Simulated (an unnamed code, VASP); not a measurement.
# ZnSnAs2 in two plane-wave programs, part 2 of 2

Aim: how closely do two programs agree when they are given the same cell, functional and k mesh? The cell is taken from a series of runs on this material, whose earlier steps may have relaxed, scaled, displaced or heated it; both programs get it as it stands.

VASP 6.6.1 and the unnamed code.

So far: The structure; the unnamed code: relaxation of cell and atoms, PBEsol.

## 3. VASP: relaxation of cell and atoms, PBEsol

Level of this step: PBEsol; plane waves and PAW (Zn, Sn_d, As) (VASP).

The same cell, functional, mesh and smearing now go to VASP, with its own data sets.

Lines of VASP's logs that name or quote its potential files are left out.

File INCAR:

```
SYSTEM = ZnSnAs2
PREC = Accurate
ENCUT = 500
EDIFF = 1E-07
NELM = 120
ISMEAR = 0
SIGMA = 0.1
LREAL = .FALSE.
ALGO = Normal
GGA = PS
NBANDS = 44
LORBIT = 11
LWAVE = .FALSE.
LCHARG = .FALSE.
ISIF = 3
IBRION = 2
NSW = 80
EDIFFG = -0.005
LASPH = .TRUE.
GGA_COMPAT = .FALSE.
NELMIN = 4
KPAR = 2
```

File POSCAR:

```
ZnSnAs2
1.0
   -2.9255000000      2.9255000000      5.8510000000
    2.9255000000     -2.9255000000      5.8510000000
    2.9255000000      2.9255000000     -5.8510000000
Zn Sn As
2 2 4
Direct
    0.0000000000      0.0000000000      0.0000000000
    0.7500000000      0.2500000000      0.5000000000
    0.5000000000      0.5000000000      0.0000000000
    0.2500000000      0.7500000000      0.5000000000
    0.3750000000      0.3620000000      0.4870000000
    0.6380000000      0.1250000000      0.0130000000
    0.8750000000      0.8880000000      0.5130000000
    0.1120000000      0.6250000000      0.9870000000
```

File KPOINTS:

```
Automatic mesh
0
Gamma
8 8 8
0 0 0
```

PAW data sets: Zn, Sn_d and As (PBE family, release 64).

The run is started by

```console
$ mpirun -np 2 vasp_std
```

Numbers of over 12 decimals in the logs are rounded to 6 here.

The log of the run:

```text
[banner, memory and clock lines left out]
running    2 mpi-ranks, on    1 nodes
 distrk:  each k-point on    1 cores,    2 groups
 distr:  one band on    1 cores,    1 groups

 POSCAR found type information on POSCAR ZnSnAs
 POSCAR found :  3 types and       8 ions
|                                                                             |
|               ----> ADVICE to this user running VASP <----                  |
|                                                                             |
|     You enforced a specific xc type in the INCAR file but a different       |
|     [... a line on the potential file left out ...]
|     I HOPE YOU KNOW WHAT YOU ARE DOING!                                     |
|                                                                             |

 LDA part: xc-table for (Slater+PW92), standard interpolation
 POSCAR, INCAR and KPOINTS ok, starting setup
 FFT: planning ... GRIDC
 FFT: planning ... GRID_SOFT
 FFT: planning ... GRID
 WAVECAR not read
 entering main loop
       N       E                     dE             d eps       ncg     rms          rms(c)
DAV:   1     0.639504324805E+03    0.63950E+03   -0.32392E+04  5244   0.193E+03
DAV:   2     0.638217171444E+02   -0.57568E+03   -0.56265E+03  5200   0.499E+02
DAV:   3    -0.292024982754E+02   -0.93024E+02   -0.90911E+02  5840   0.180E+02
DAV:   4    -0.341445152009E+02   -0.49420E+01   -0.49162E+01  6268   0.421E+01
DAV:   5    -0.342479921871E+02   -0.10348E+00   -0.10337E+00  6420   0.666E+00    0.758E+00
DAV:   6    -0.332485434914E+02    0.99945E+00   -0.27713E+00  6992   0.275E+01    0.521E+00
DAV:   7    -0.331883473922E+02    0.60196E-01   -0.15332E+00  6168   0.663E+00    0.199E+00
DAV:   8    -0.331765287335E+02    0.11819E-01   -0.46027E-02  5840   0.135E+00    0.762E-01
DAV:   9    -0.331742561676E+02    0.22726E-02   -0.12292E-02  7424   0.859E-01    0.119E-01
DAV:  10    -0.331744006837E+02   -0.14452E-03   -0.13374E-03  6068   0.376E-01    0.600E-02
DAV:  11    -0.331745260051E+02   -0.12532E-03   -0.29892E-04  5924   0.142E-01    0.253E-02
DAV:  12    -0.331745470518E+02   -0.21047E-04   -0.56104E-05  5716   0.771E-02    0.534E-03
DAV:  13    -0.331745484960E+02   -0.14441E-05   -0.72108E-06  6792   0.216E-02    0.235E-03
DAV:  14    -0.331745488249E+02   -0.32898E-06   -0.18019E-06  6476   0.699E-03    0.110E-03
DAV:  15    -0.331745487265E+02    0.98390E-07   -0.37913E-07  4696   0.554E-03
   1 F= -.33174549E+02 E0= -.33174316E+02  d E =-.331745E+02
[... from here on, the cycles between the ionic steps are left out ...]
   2 F= -.33241607E+02 E0= -.33241380E+02  d E =-.670586E-01
   3 F= -.33249327E+02 E0= -.33249101E+02  d E =-.747785E-01
   4 F= -.33273190E+02 E0= -.33272966E+02  d E =-.238631E-01
   5 F= -.33273201E+02 E0= -.33272976E+02  d E =-.238737E-01
   6 F= -.33273673E+02 E0= -.33273448E+02  d E =-.472273E-03
   7 F= -.33273949E+02 E0= -.33273726E+02  d E =-.748195E-03
   8 F= -.33273959E+02 E0= -.33273735E+02  d E =-.757804E-03
   9 F= -.33273962E+02 E0= -.33273739E+02  d E =-.339318E-05
  10 F= -.33273983E+02 E0= -.33273759E+02  d E =-.240704E-04
  11 F= -.33273983E+02 E0= -.33273759E+02  d E =-.240489E-04
 curvature:  -0.43 expect dE=-0.463E-05 dE for cont linesearch -0.176E-06
 ZBRENT: accuracy reached
 trial: gam= 0.23341 g(F)=  0.507E-05 g(S)=  0.571E-05 ort =-0.587E-05 (trialstep = 0.132E+01)
 search vector abs. value=  0.126E-04
 bond charge predicted
       N       E                     dE             d eps       ncg     rms          rms(c)
DAV:   1    -0.332740088035E+02   -0.26098E-04   -0.91513E-04  5604   0.217E-01    0.328E-02
DAV:   2    -0.332739963889E+02    0.12415E-04   -0.97430E-05  6212   0.128E-01    0.177E-02
DAV:   3    -0.332739910711E+02    0.53178E-05   -0.83953E-06  6236   0.370E-02    0.787E-03
DAV:   4    -0.332739895866E+02    0.14845E-05   -0.28222E-06  7228   0.146E-02    0.144E-03
DAV:   5    -0.332739895211E+02    0.65509E-07   -0.77328E-07  5400   0.896E-03
  12 F= -.33273990E+02 E0= -.33273766E+02  d E =-.676601E-05
 trial-energy change:   -0.000007  1 .order   -0.000007   -0.000012   -0.000001
 step:   1.4246(harm=  1.4246)  dis= 0.00045  next Energy=   -33.273989 (dE=-0.671E-05)
 reached required accuracy - stopping structural energy minimisation
```

OUTCAR, selected parts (step 3):

```text
ion  position               nearest neighbor table
   1  0.000  0.000  0.000-   5 2.49   6 2.49   7 2.49   8 2.49
   2  0.750  0.250  0.500-   8 2.49   6 2.49   7 2.49   5 2.49
   3  0.500  0.500  0.000-   7 2.58   8 2.58   5 2.58   6 2.58
   4  0.250  0.750  0.500-   6 2.58   5 2.58   8 2.58   7 2.58
   5  0.375  0.362  0.487-   1 2.49   2 2.49   3 2.58   4 2.58
   6  0.638  0.125  0.013-   1 2.49   2 2.49   4 2.58   3 2.58
   7  0.875  0.888  0.513-   1 2.49   2 2.49   3 2.58   4 2.58
   8  0.112  0.625  0.987-   2 2.49   1 2.49   4 2.58   3 2.58

  LATTYP: Found a body centered tetragonal cell.
 ALAT       =     5.8510000000
 C/A-ratio  =     2.0000000000

 Subroutine GETGRP returns: Found  8 space group operations
 (whereof  4 operations were pure point group operations)

The static configuration has the point symmetry S_4 .
 The point group associated with its full space group is D_2d.

 Found     59 irreducible k-points:

   k-points           NKPTS =     59   k-points in BZ     NKDIM =     59   number of bands    NBANDS=     44

   dimension x,y,z NGX =    54 NGY =   54 NGZ =   54
   dimension x,y,z NGXF=   108 NGYF=  108 NGZF=  108

   ENCUT  =  500.0 eV  36.75 Ry    6.06 a.u.  13.07 13.07 13.07*2*pi/ulx,y,z

   NELECT =      72.0000    total number of electrons

 k-points in reciprocal lattice and weights: Automatic mesh
   0.00000000  0.00000000  0.00000000       0.002
   0.12500000  0.00000000  0.00000000       0.016
   0.25000000  0.00000000  0.00000000       0.016
   0.37500000  0.00000000  0.00000000       0.016
   0.50000000  0.00000000  0.00000000       0.008
   0.12500000  0.12500000  0.00000000       0.016
   0.25000000  0.12500000  0.00000000       0.031
   0.37500000  0.12500000  0.00000000       0.031
   0.50000000  0.12500000  0.00000000       0.031
[...]
-0.37500000 -0.37500000  0.37500000       0.004
   0.50000000  0.50000000  0.50000000       0.002

 average (electrostatic) potential at core
       1 -35.2215       2 -35.2215       3-103.1432       4-103.1432       5 -50.3302
       6 -50.3302       7 -50.3302       8 -50.3302

 E-fermi :   3.8980

 k-point     1 :       0.0000    0.0000    0.0000
  band No.  band energies     occupation
    ...
     33       1.3087      2.00000
     34       3.7247      1.98573
     35       3.8388      1.59739
     36       3.8464      1.53441
     37       3.8464      1.53441
     38       4.9543      0.00000
     39       5.1458      0.00000
     40       6.9388      0.00000
     41       6.9388      0.00000
     42       7.0631      0.00000
    ...

 k-point     2 :       0.1250    0.0000    0.0000
  band No.  band energies     occupation
    ...
     32       1.2662      2.00000
     33       1.3208      2.00000
     34       2.6703      2.00000
     35       3.6017      1.99997
     36       3.7288      1.98328
     37       4.7502      0.00000
     38       5.2268      0.00000
     39       5.4020      0.00000
     40       6.7358      0.00000
     41       6.8162      0.00000
    ...

 k-point     3 :       0.2500    0.0000    0.0000
  band No.  band energies     occupation
    ...
     32       1.4487      2.00000
     33       1.4927      2.00000
     34       1.8071      2.00000
     35       3.0140      2.00000
     36       3.4491      2.00000
     37       5.4009      0.00000
     38       5.7145      0.00000
     39       5.9860      0.00000
     40       6.3534      0.00000
     41       6.5442      0.00000
    ...

  Total        0.0020659      0.0020659     -0.0046261      0.0000000     -0.0000000      0.0000000
  in kB        0.0164935      0.0164935     -0.0369329      0.0000000     -0.0000000      0.0000000
  external PRESSURE =      -0.0013153 kB  Pullay stress =       0.0000000 kB

  energy-cutoff  :      500.00
  volume of cell :      200.68
      direct lattice vectors                 reciprocal lattice vectors
    -2.922508778  2.922508778  5.874097694     0.000000000  0.171085885  0.085119456
     2.922508778 -2.922508778  5.874097694     0.171085885  0.000000000  0.085119456
     2.922508778  2.922508778 -5.874097694     0.171085885  0.171085885  0.000000000

 POSITION                                       TOTAL-FORCE (eV/Angst)
 -----------------------------------------------------------------------------------
      0.00000     -0.00000      0.00000         0.000000     -0.000000     -0.000000
      0.00000      2.92251      2.93705         0.000000      0.000000     -0.000000
      0.00000      0.00000      5.87410        -0.000000      0.000000      0.000000
      2.92251      0.00000      2.93705        -0.000000      0.000000      0.000000
      1.31138      1.46125      1.46852         0.001243      0.000000      0.000000
     -1.46125      1.61113      4.40557         0.000000     -0.001243     -0.000000
      1.61113      1.46125      7.34262        -0.001243      0.000000     -0.000000
      4.38376      1.31138     -1.46852         0.000000      0.001243      0.000000
 -----------------------------------------------------------------------------------
    total drift:                                0.000000      0.000000     -0.000000

  FREE ENERGIE OF THE ION-ELECTRON SYSTEM (eV)
  ---------------------------------------------------
  free  energy   TOTEN  =       -33.2739895211 eV

  energy  without entropy=      -33.2735427396  energy(sigma->0) =      -33.27376613

 reached required accuracy - stopping structural energy minimisation

 total charge
# of ion       s       p       d       tot
------------------------------------------
    1        0.585   0.501   9.749  10.835
    2        0.585   0.501   9.749  10.835
    3        1.137   1.152  10.022  12.311
    4        1.137   1.152  10.022  12.311
    5        1.233   1.532   0.029   2.795
    6        1.233   1.532   0.029   2.795
    7        1.233   1.532   0.029   2.795
    8        1.233   1.532   0.029   2.795
--------------------------------------------------
tot          8.376   9.434  39.659  57.469

[... 3 further parts left out ...]
```

CONTCAR:

```
ZnSnAs2
   1.00000000000000
    -2.9225087777702661    2.9225087777702661    5.8740976940159157
     2.9225087777702661   -2.9225087777702661    5.8740976940159157
     2.9225087777702661    2.9225087777702661   -5.8740976940159157
  Zn              Sn              As
     2     2     4
Direct
     0.0000000000000000    0.0000000000000000    0.0000000000000000
     0.7500000000000000    0.2500000000000000    0.5000000000000000
     0.5000000000000000    0.5000000000000000    0.0000000000000000
     0.2500000000000000    0.7500000000000000    0.5000000000000000
     0.3750000000000000    0.3493585256031865    0.4743585256031865
     0.6506414743968134    0.1250000000000000    0.0256414743968134
     0.8750000000000000    0.9006414743968134    0.5256414743968134
     0.0993585256031866    0.6250000000000000    0.9743585256031866
```

## 4. Comparison

Known differences besides the potentials themselves: the data sets hold 112 valence electrons in the unnamed code (on its default PAW (the set named soft_2) files) and 72 in VASP; the cutoff is 420 eV in the unnamed code and 500 eV in VASP; the unnamed code makes its cores anew for this functional, VASP keeps those of its PBE data sets; the unnamed code adds a Pulay correction to the stress that steers its cell, VASP none. Total energies have different zeros and are not compared.

The two programs side by side:

```
                                         quantity  unnamed   VASP  difference
                                      volume (Å³)  200.09  200.68     -0.30 %
edge a after relaxation, in the typed setting (Å)   7.175   7.182     -0.10 %
```

## 5. Outcome

```
difference in volume (relaxation of cell and atoms, PBEsol) : -0.30 %
```

**Reading.** The difference in volume is -0.30 % (relaxation of cell and atoms, PBEsol), within the 1.2 % picked in this series as the mark of a large difference, as far as the stopping tolerances let one tell. The data sets hold unlike numbers of valence electrons (112 in the unnamed code and 72 in VASP), so part of the differences may come from the potentials. 2 further pairs of this series are not shown here. How closely two codes agree says nothing of how well the functional describes the real material.

[Lines on the potential files, build, host, timing and source positions are cut from VASP's logs without a mark.]

[Logs are printed without paths, hosts, clocks, repeated set-up lines and the standing remarks that a program may print on its own settings, such as how far it seeks lower states.]

[Hosts, paths, dates, database ids (printed as entryN), source tags and the programs' standing remarks are cut or masked in the printed files.]

[VASP runs that did not converge can be left out without a line of their own.]
